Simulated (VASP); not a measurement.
# CaCu2O3: structure and properties in VASP, part 5 of 8

How well does r2SCAN + rVV10 reproduce what experiment finds for CaCu2O3? The cell is relaxed first, and properties follow on it. The start is a computed cell from the Materials Project.

VASP 6.6.1; r2SCAN with rVV10, no spin polarisation; plane waves and PAW (Ca_sv, Cu, O).

Still holding for the runs below: This run has no spin polarisation, although Cu can carry a moment. The k-mesh is coarse for a metal. Oxides and halides of Cu are often magnetic insulators, and a metal at this level, without U or exact exchange, may be an artefact.

So far. Step 3 (Second relaxation): It ends with a largest force of 0.009 eV/Å and a pressure of -0.05 GPa. The volume moved by under 0.01 %: the run met its threshold at the first step. Step 4 (Density, ELF and potential (r2SCAN + rVV10)): In this run the pressure is -0.04 GPa, small enough to go on. The relaxed cell has a, b, c = 4.054, 10.231, 3.458 Å (conventional setting).

## 5. Bands along the symmetry lines (r2SCAN + rVV10)

Levels along the symmetry lines show where the bands peak and cross; KPOINTS_OPT computes them in the converged potential.

INCAR

```
SYSTEM = CaCu2O3
PREC = Accurate
ENCUT = 520
EDIFF = 1E-06
NELM = 100
ISMEAR = 0
SIGMA = 0.05
LREAL = .FALSE.
ALGO = Normal
METAGGA = R2SCAN
LUSE_VDW = .TRUE.
IVDW_NL = 2
BPARAM = 11.95
CPARAM = 0.0093
LASPH = .TRUE.
NBANDS = 78
LORBIT = 11
LWAVE = .FALSE.
LCHARG = .FALSE.
KPAR = 4
NCORE = 2
```

POSCAR

```
CaCu2O3
1.0
    4.0537761648      0.0000000000      0.0000000000
    0.0000000000     10.2307341413      0.0000000000
    0.0000000000      0.0000000000      3.4576592270
Ca Cu O
2 4 6
Direct
    0.0000000000      0.0000000000      0.3649935645
    0.5000000000      0.5000000000      0.6350064355
    0.0000000000      0.6657396220      0.1324772355
    0.0000000000      0.3342603780      0.1324772355
    0.5000000000      0.8342603780      0.8675227645
    0.5000000000      0.1657396220      0.8675227645
    0.5000000000      0.0000000000      0.6449507537
    0.0000000000      0.5000000000      0.3550492463
    0.0000000000      0.1682634275      0.8936728481
    0.5000000000      0.6682634275      0.1063271519
    0.5000000000      0.3317365725      0.1063271519
    0.0000000000      0.8317365725      0.8936728481
```

KPOINTS

```
Automatic mesh
0
Gamma
5 2 6
0 0 0
```

KPOINTS_OPT

```
Line mode
12
Line-mode
Reciprocal
  0.00000000   0.00000000   0.00000000 GAMMA
  0.00000000   0.00000000   0.50000000 X

  0.00000000   0.00000000   0.50000000 X
  0.50000000   0.00000000   0.50000000 S

  0.50000000   0.00000000   0.50000000 S
  0.50000000   0.00000000   0.00000000 Y

  0.50000000   0.00000000   0.00000000 Y
  0.00000000   0.00000000   0.00000000 GAMMA

  0.00000000   0.00000000   0.00000000 GAMMA
  0.00000000   0.50000000   0.00000000 Z

  0.00000000   0.50000000   0.00000000 Z
  0.00000000   0.50000000   0.50000000 U

  0.00000000   0.50000000   0.50000000 U
  0.50000000   0.50000000   0.50000000 R

  0.50000000   0.50000000   0.50000000 R
  0.50000000   0.50000000   0.00000000 T

  0.50000000   0.50000000   0.00000000 T
  0.00000000   0.50000000   0.00000000 Z

  0.50000000   0.00000000   0.00000000 Y
  0.50000000   0.50000000   0.00000000 T

  0.00000000   0.50000000   0.50000000 U
  0.00000000   0.00000000   0.50000000 X

  0.50000000   0.00000000   0.50000000 S
  0.50000000   0.50000000   0.50000000 R
```

The projector-augmented-wave data sets are Ca_sv, Cu and O (PBE family, release 64).

Command:

```
> mpirun -np 8 vasp_std
```

Output:

```text
[... set-up lines as in an earlier step ...]
 entering main loop
       N       E                     dE             d eps       ncg     rms          rms(c)
Total rVV10 correction in eV:      2.6314166   103.7189415
Total rVV10 correction in eV:      2.6314166   103.7189415
Total rVV10 correction in eV:      2.6314166   103.7189415
Total rVV10 correction in eV:      2.6314166   103.7189415
DAV:   1     0.127524463533E+04    0.12752E+04   -0.43184E+04  3810   0.178E+03
DAV:   2     0.118987875235E+03   -0.11563E+04   -0.10406E+04  3856   0.487E+02
DAV:   3    -0.124954734611E+03   -0.24394E+03   -0.21994E+03  3962   0.215E+02
DAV:   4    -0.151650786389E+03   -0.26696E+02   -0.25683E+02  5704   0.749E+01
DAV:   5    -0.153197693425E+03   -0.15469E+01   -0.15084E+01  7048   0.161E+01    0.318E+01
Total rVV10 correction in eV:      2.6485249   103.7189395
Total rVV10 correction in eV:      2.6485249   103.7189395
Total rVV10 correction in eV:      2.6485249   103.7189395
Total rVV10 correction in eV:      2.6485249   103.7189395
DAV:   6    -0.121951949371E+03    0.31246E+02   -0.16016E+02  5754   0.164E+02    0.251E+01
Total rVV10 correction in eV:      2.6995961   103.7189408
Total rVV10 correction in eV:      2.6995961   103.7189408
Total rVV10 correction in eV:      2.6995961   103.7189408
Total rVV10 correction in eV:      2.6995961   103.7189408
DAV:   7    -0.108267155861E+03    0.13685E+02   -0.43198E+01  5184   0.998E+01    0.628E+00
Total rVV10 correction in eV:      2.7362481   103.7189402
Total rVV10 correction in eV:      2.7362481   103.7189402
Total rVV10 correction in eV:      2.7362481   103.7189402
Total rVV10 correction in eV:      2.7362481   103.7189402
DAV:   8    -0.108806233485E+03   -0.53908E+00   -0.64952E+00  5944   0.229E+01    0.326E+00
Total rVV10 correction in eV:      2.7968952   103.7189401
Total rVV10 correction in eV:      2.7968952   103.7189401
Total rVV10 correction in eV:      2.7968952   103.7189401
Total rVV10 correction in eV:      2.7968952   103.7189401
DAV:   9    -0.108808548307E+03   -0.23148E-02   -0.40141E-01  5824   0.744E+00    0.667E-01
Total rVV10 correction in eV:      2.7885413   103.7189402
Total rVV10 correction in eV:      2.7885413   103.7189402
Total rVV10 correction in eV:      2.7885413   103.7189402
Total rVV10 correction in eV:      2.7885413   103.7189402
DAV:  10    -0.108806267404E+03    0.22809E-02   -0.64080E-02  4970   0.174E+00    0.453E-01
Total rVV10 correction in eV:      2.7929845   103.7189402
Total rVV10 correction in eV:      2.7929845   103.7189402
Total rVV10 correction in eV:      2.7929845   103.7189402
Total rVV10 correction in eV:      2.7929845   103.7189402
DAV:  11    -0.108805589051E+03    0.67835E-03   -0.96785E-03  5938   0.952E-01    0.147E-01
Total rVV10 correction in eV:      2.7952718   103.7189402
Total rVV10 correction in eV:      2.7952718   103.7189402
Total rVV10 correction in eV:      2.7952718   103.7189402
Total rVV10 correction in eV:      2.7952718   103.7189402
DAV:  12    -0.108805706979E+03   -0.11793E-03   -0.35849E-03  6008   0.890E-01    0.949E-02
Total rVV10 correction in eV:      2.7957107   103.7189402
Total rVV10 correction in eV:      2.7957107   103.7189402
Total rVV10 correction in eV:      2.7957107   103.7189402
Total rVV10 correction in eV:      2.7957107   103.7189402
DAV:  13    -0.108805761343E+03   -0.54364E-04   -0.11675E-03  5432   0.271E-01    0.547E-02
Total rVV10 correction in eV:      2.7959627   103.7189402
Total rVV10 correction in eV:      2.7959627   103.7189402
Total rVV10 correction in eV:      2.7959627   103.7189402
Total rVV10 correction in eV:      2.7959627   103.7189402
DAV:  14    -0.108805741317E+03    0.20026E-04   -0.23888E-04  6192   0.149E-01    0.256E-02
Total rVV10 correction in eV:      2.7957904   103.7189402
Total rVV10 correction in eV:      2.7957904   103.7189402
Total rVV10 correction in eV:      2.7957904   103.7189402
Total rVV10 correction in eV:      2.7957904   103.7189402
DAV:  15    -0.108805724601E+03    0.16716E-04   -0.78825E-05  5460   0.678E-02    0.845E-03
Total rVV10 correction in eV:      2.7958036   103.7189402
Total rVV10 correction in eV:      2.7958036   103.7189402
Total rVV10 correction in eV:      2.7958036   103.7189402
Total rVV10 correction in eV:      2.7958036   103.7189402
DAV:  16    -0.108805724838E+03   -0.23667E-06   -0.86598E-06  5464   0.315E-02
Total rVV10 correction in eV:      2.7959020   103.7189402
Total rVV10 correction in eV:      2.7959020   103.7189402
Total rVV10 correction in eV:      2.7959020   103.7189402
Total rVV10 correction in eV:      2.7959020   103.7189402
Total rVV10 correction in eV:      2.7958437   103.7189402
Total rVV10 correction in eV:      2.7958437   103.7189402
Total rVV10 correction in eV:      2.7958437   103.7189402
Total rVV10 correction in eV:      2.7958437   103.7189402
   1 F= -.10880572E+03 E0= -.10880248E+03  d E =-.648718E-02
 Start KPOINTS_OPT (optional k-point list driver)
k-point batch [1-24\144]
       N       E                     dE             ncg
DAV:   1     0.218424117885E+05   -0.36459E+05     3966
DAV:   2    -0.465976869723E+04   -0.26502E+05     3760
DAV:   3    -0.104237782777E+05   -0.57640E+04     4018
DAV:   4    -0.110260351187E+05   -0.60226E+03     5248
DAV:   5    -0.110599949357E+05   -0.33960E+02     6952
DAV:   6    -0.110606336437E+05   -0.63871E+00     6042
DAV:   7    -0.110606428828E+05   -0.92391E-02     6176
DAV:   8    -0.110606432036E+05   -0.32086E-03     5736
DAV:   9    -0.110606432147E+05   -0.11089E-04     4440
DAV:  10    -0.110606432152E+05   -0.50906E-06     2896
[...]
k-point batch [121-144\144]
       N       E                     dE             ncg
DAV:   1     0.216870202438E+05   -0.60572E+05     3906
DAV:   2    -0.466209117800E+04   -0.26349E+05     3768
DAV:   3    -0.104479359429E+05   -0.57858E+04     4050
DAV:   4    -0.110579539668E+05   -0.61002E+03     5112
DAV:   5    -0.110932747682E+05   -0.35321E+02     6680
DAV:   6    -0.110941010441E+05   -0.82628E+00     6226
DAV:   7    -0.110941113454E+05   -0.10301E-01     6112
DAV:   8    -0.110941117514E+05   -0.40598E-03     5714
DAV:   9    -0.110941117637E+05   -0.12278E-04     4370
DAV:  10    -0.110941117642E+05   -0.52708E-06     2964
```

It took 5.2 min on 8 MPI ranks of Intel Xeon 6975P-C (Granite Rapids), shared host; peak memory 3.1 GiB.

From OUTCAR (step 5):

```text
   k-points           NKPTS =     24   k-points in BZ     NKDIM =     24   number of bands    NBANDS=     78

   NELECT =     100.0000    total number of electrons

 E-fermi :   4.2749

 k-point     1 :       0.0000    0.0000    0.0000
  band No.  band energies     occupation
    ...
     48       2.8845      2.00000
     49       3.0175      2.00000
     50       3.2542      2.00000
     51       3.3099      2.00000
     52       3.3132      2.00000
     53       6.7053      0.00000
     54       8.0185      0.00000
     55       9.0167      0.00000
     56       9.1029      0.00000
     57       9.7342      0.00000
    ...

  Total       -0.0186493      0.0562517      0.0676495      0.0000000      0.0000000      0.0000000
  in kB       -0.2083646      0.6284888      0.7558340      0.0000000      0.0000000      0.0000000
  external PRESSURE =       0.3919861 kB  Pullay stress =       0.0000000 kB

 POSITION                                       TOTAL-FORCE (eV/Angst)
 -----------------------------------------------------------------------------------
      0.00000      0.00000      1.26202        -0.000000      0.000000      0.001390
      2.02689      5.11537      2.19564        -0.000000      0.000000     -0.001390
      0.00000      6.81101      0.45806         0.000000     -0.000655      0.000836
      0.00000      3.41973      0.45806         0.000000      0.000655      0.000836
      2.02689      8.53510      2.99960        -0.000000      0.000655     -0.000836
      2.02689      1.69564      2.99960        -0.000000     -0.000655     -0.000836
      2.02689      0.00000      2.23002        -0.000000      0.000000     -0.008430
      0.00000      5.11537      1.22764        -0.000000      0.000000      0.008430
      0.00000      1.72146      3.09002        -0.000000      0.004597     -0.003652
      2.02689      6.83683      0.36764        -0.000000      0.004597      0.003652
      2.02689      3.39391      0.36764        -0.000000     -0.004597      0.003652
      0.00000      8.50928      3.09002        -0.000000     -0.004597     -0.003652
 -----------------------------------------------------------------------------------
    total drift:                                0.000000      0.000000     -0.000000

  FREE ENERGIE OF THE ION-ELECTRON SYSTEM (eV)
  ---------------------------------------------------
  free  energy   TOTEN  =      -108.8057248379 eV

  energy  without entropy=     -108.7992376586  energy(sigma->0) =     -108.80248125

[... 9 parts as in an earlier step ...]

[... 7 further parts left out ...]
```

This step gave:

```yaml
scf_cycles: 16
bands: 78
pressure: 0.03920 GPa
```

Electronic bands along the path, in eV, zero at the Fermi level; # counts the bands kept:

```
          point    #33    #34    #35    #36    #37    #38   #39   #40
              Γ  -1.59  -1.39  -1.26  -1.02  -0.96  -0.96  2.43  3.74
0.45 of the way  -1.61  -1.36  -1.24  -1.12  -0.99  -0.89  3.38  4.66
              X  -1.54  -1.40  -1.33  -1.26  -0.70  -0.62  5.01  5.45
0.45 of the way  -1.48  -1.43  -0.30  -0.26   0.02   0.37  4.32  4.61
              S  -1.27  -1.27   0.58   0.58   0.92   0.92  4.01  4.01
0.55 of the way  -1.27  -1.27   0.55   0.55   1.11   1.11  4.73  4.73
              Y  -1.14  -1.14   0.51   0.51   1.17   1.17  4.47  4.47
0.55 of the way  -1.56  -1.21  -0.26  -0.07  -0.05   0.24  3.19  3.96
              Γ  -1.59  -1.39  -1.26  -1.02  -0.96  -0.96  2.43  3.74
0.45 of the way  -1.57  -1.42  -1.24  -1.05  -0.98  -0.98  2.60  3.61
              Z  -1.49  -1.49  -1.15  -1.15  -1.01  -1.01  3.11  3.11
0.45 of the way  -1.49  -1.49  -1.19  -1.19  -0.97  -0.97  3.81  3.81
              U  -1.47  -1.47  -1.30  -1.30  -0.65  -0.65  5.19  5.19
0.55 of the way  -1.38  -1.38  -0.07  -0.07   0.48   0.48  4.32  4.32
              R  -1.23  -1.23   0.57   0.57   0.97   0.97  4.00  4.00
0.45 of the way  -1.22  -1.22   0.55   0.55   1.05   1.05  4.74  4.74
              T  -1.19  -1.19   0.59   0.59   1.11   1.11  4.63  4.63
0.45 of the way  -1.36  -1.36   0.02   0.02   0.43   0.43  3.86  3.86
              Z  -1.49  -1.49  -1.15  -1.15  -1.01  -1.01  3.11  3.11
      jump to Y  -1.14  -1.14   0.51   0.51   1.17   1.17  4.47  4.47
0.45 of the way  -1.14  -1.14   0.54   0.54   1.15   1.15  4.53  4.53
              T  -1.19  -1.19   0.59   0.59   1.11   1.11  4.63  4.63
      jump to U  -1.47  -1.47  -1.30  -1.30  -0.65  -0.65  5.19  5.19
0.45 of the way  -1.53  -1.38  -1.35  -1.27  -0.68  -0.63  5.06  5.39
              X  -1.54  -1.40  -1.33  -1.26  -0.70  -0.62  5.01  5.45
      jump to S  -1.27  -1.27   0.58   0.58   0.92   0.92  4.01  4.01
```

Of the projections kept (Ca, Cu, O), the largest for each band there; the rest of the weight can lie on other orbitals:

```
point      #33      #34      #35      #36      #37      #38      #39      #40
    Γ  Cu 0.67  Cu 0.49  Cu 0.80  Cu 0.89  Cu 0.69  Cu 0.65  Cu 0.60  Cu 0.47
    X  Cu 0.66  Cu 0.86  Cu 0.50  Cu 0.87  Cu 0.81  Cu 0.77   O 0.56  Cu 0.58
    S  Cu 0.68  Cu 0.68  Cu 0.61  Cu 0.61  Cu 0.59  Cu 0.59  Ca 0.36  Ca 0.36
    Y  Cu 0.59  Cu 0.59  Cu 0.60  Cu 0.60  Cu 0.57  Cu 0.57  Ca 0.62  Ca 0.62
    Γ  Cu 0.67  Cu 0.49  Cu 0.80  Cu 0.89  Cu 0.69  Cu 0.65  Cu 0.60  Cu 0.47
    Z  Cu 0.57  Cu 0.57  Cu 0.83  Cu 0.83  Cu 0.71  Cu 0.71  Cu 0.53  Cu 0.53
```

There is no gap at this level.

Of the bands kept, 4 cross the Fermi level on this path.

[end of part 5 of 8]

[Lines on the potential files, build, host, timing and source positions are cut from VASP's logs without a mark.]

[Logs are printed without paths, hosts, clocks, repeated set-up lines and the standing remarks that a program may print on its own settings, such as how far it seeks lower states.]

[Hosts, paths, dates, database ids (printed as entryN), source tags and the programs' standing remarks are cut or masked in the printed files.]

[A measured line is paired with the nearest computed mode of its activity, which favours agreement.]

[In band tables of VASP the shares of atoms and orbitals are scaled to a sum of 1 inside the atoms' spheres.]
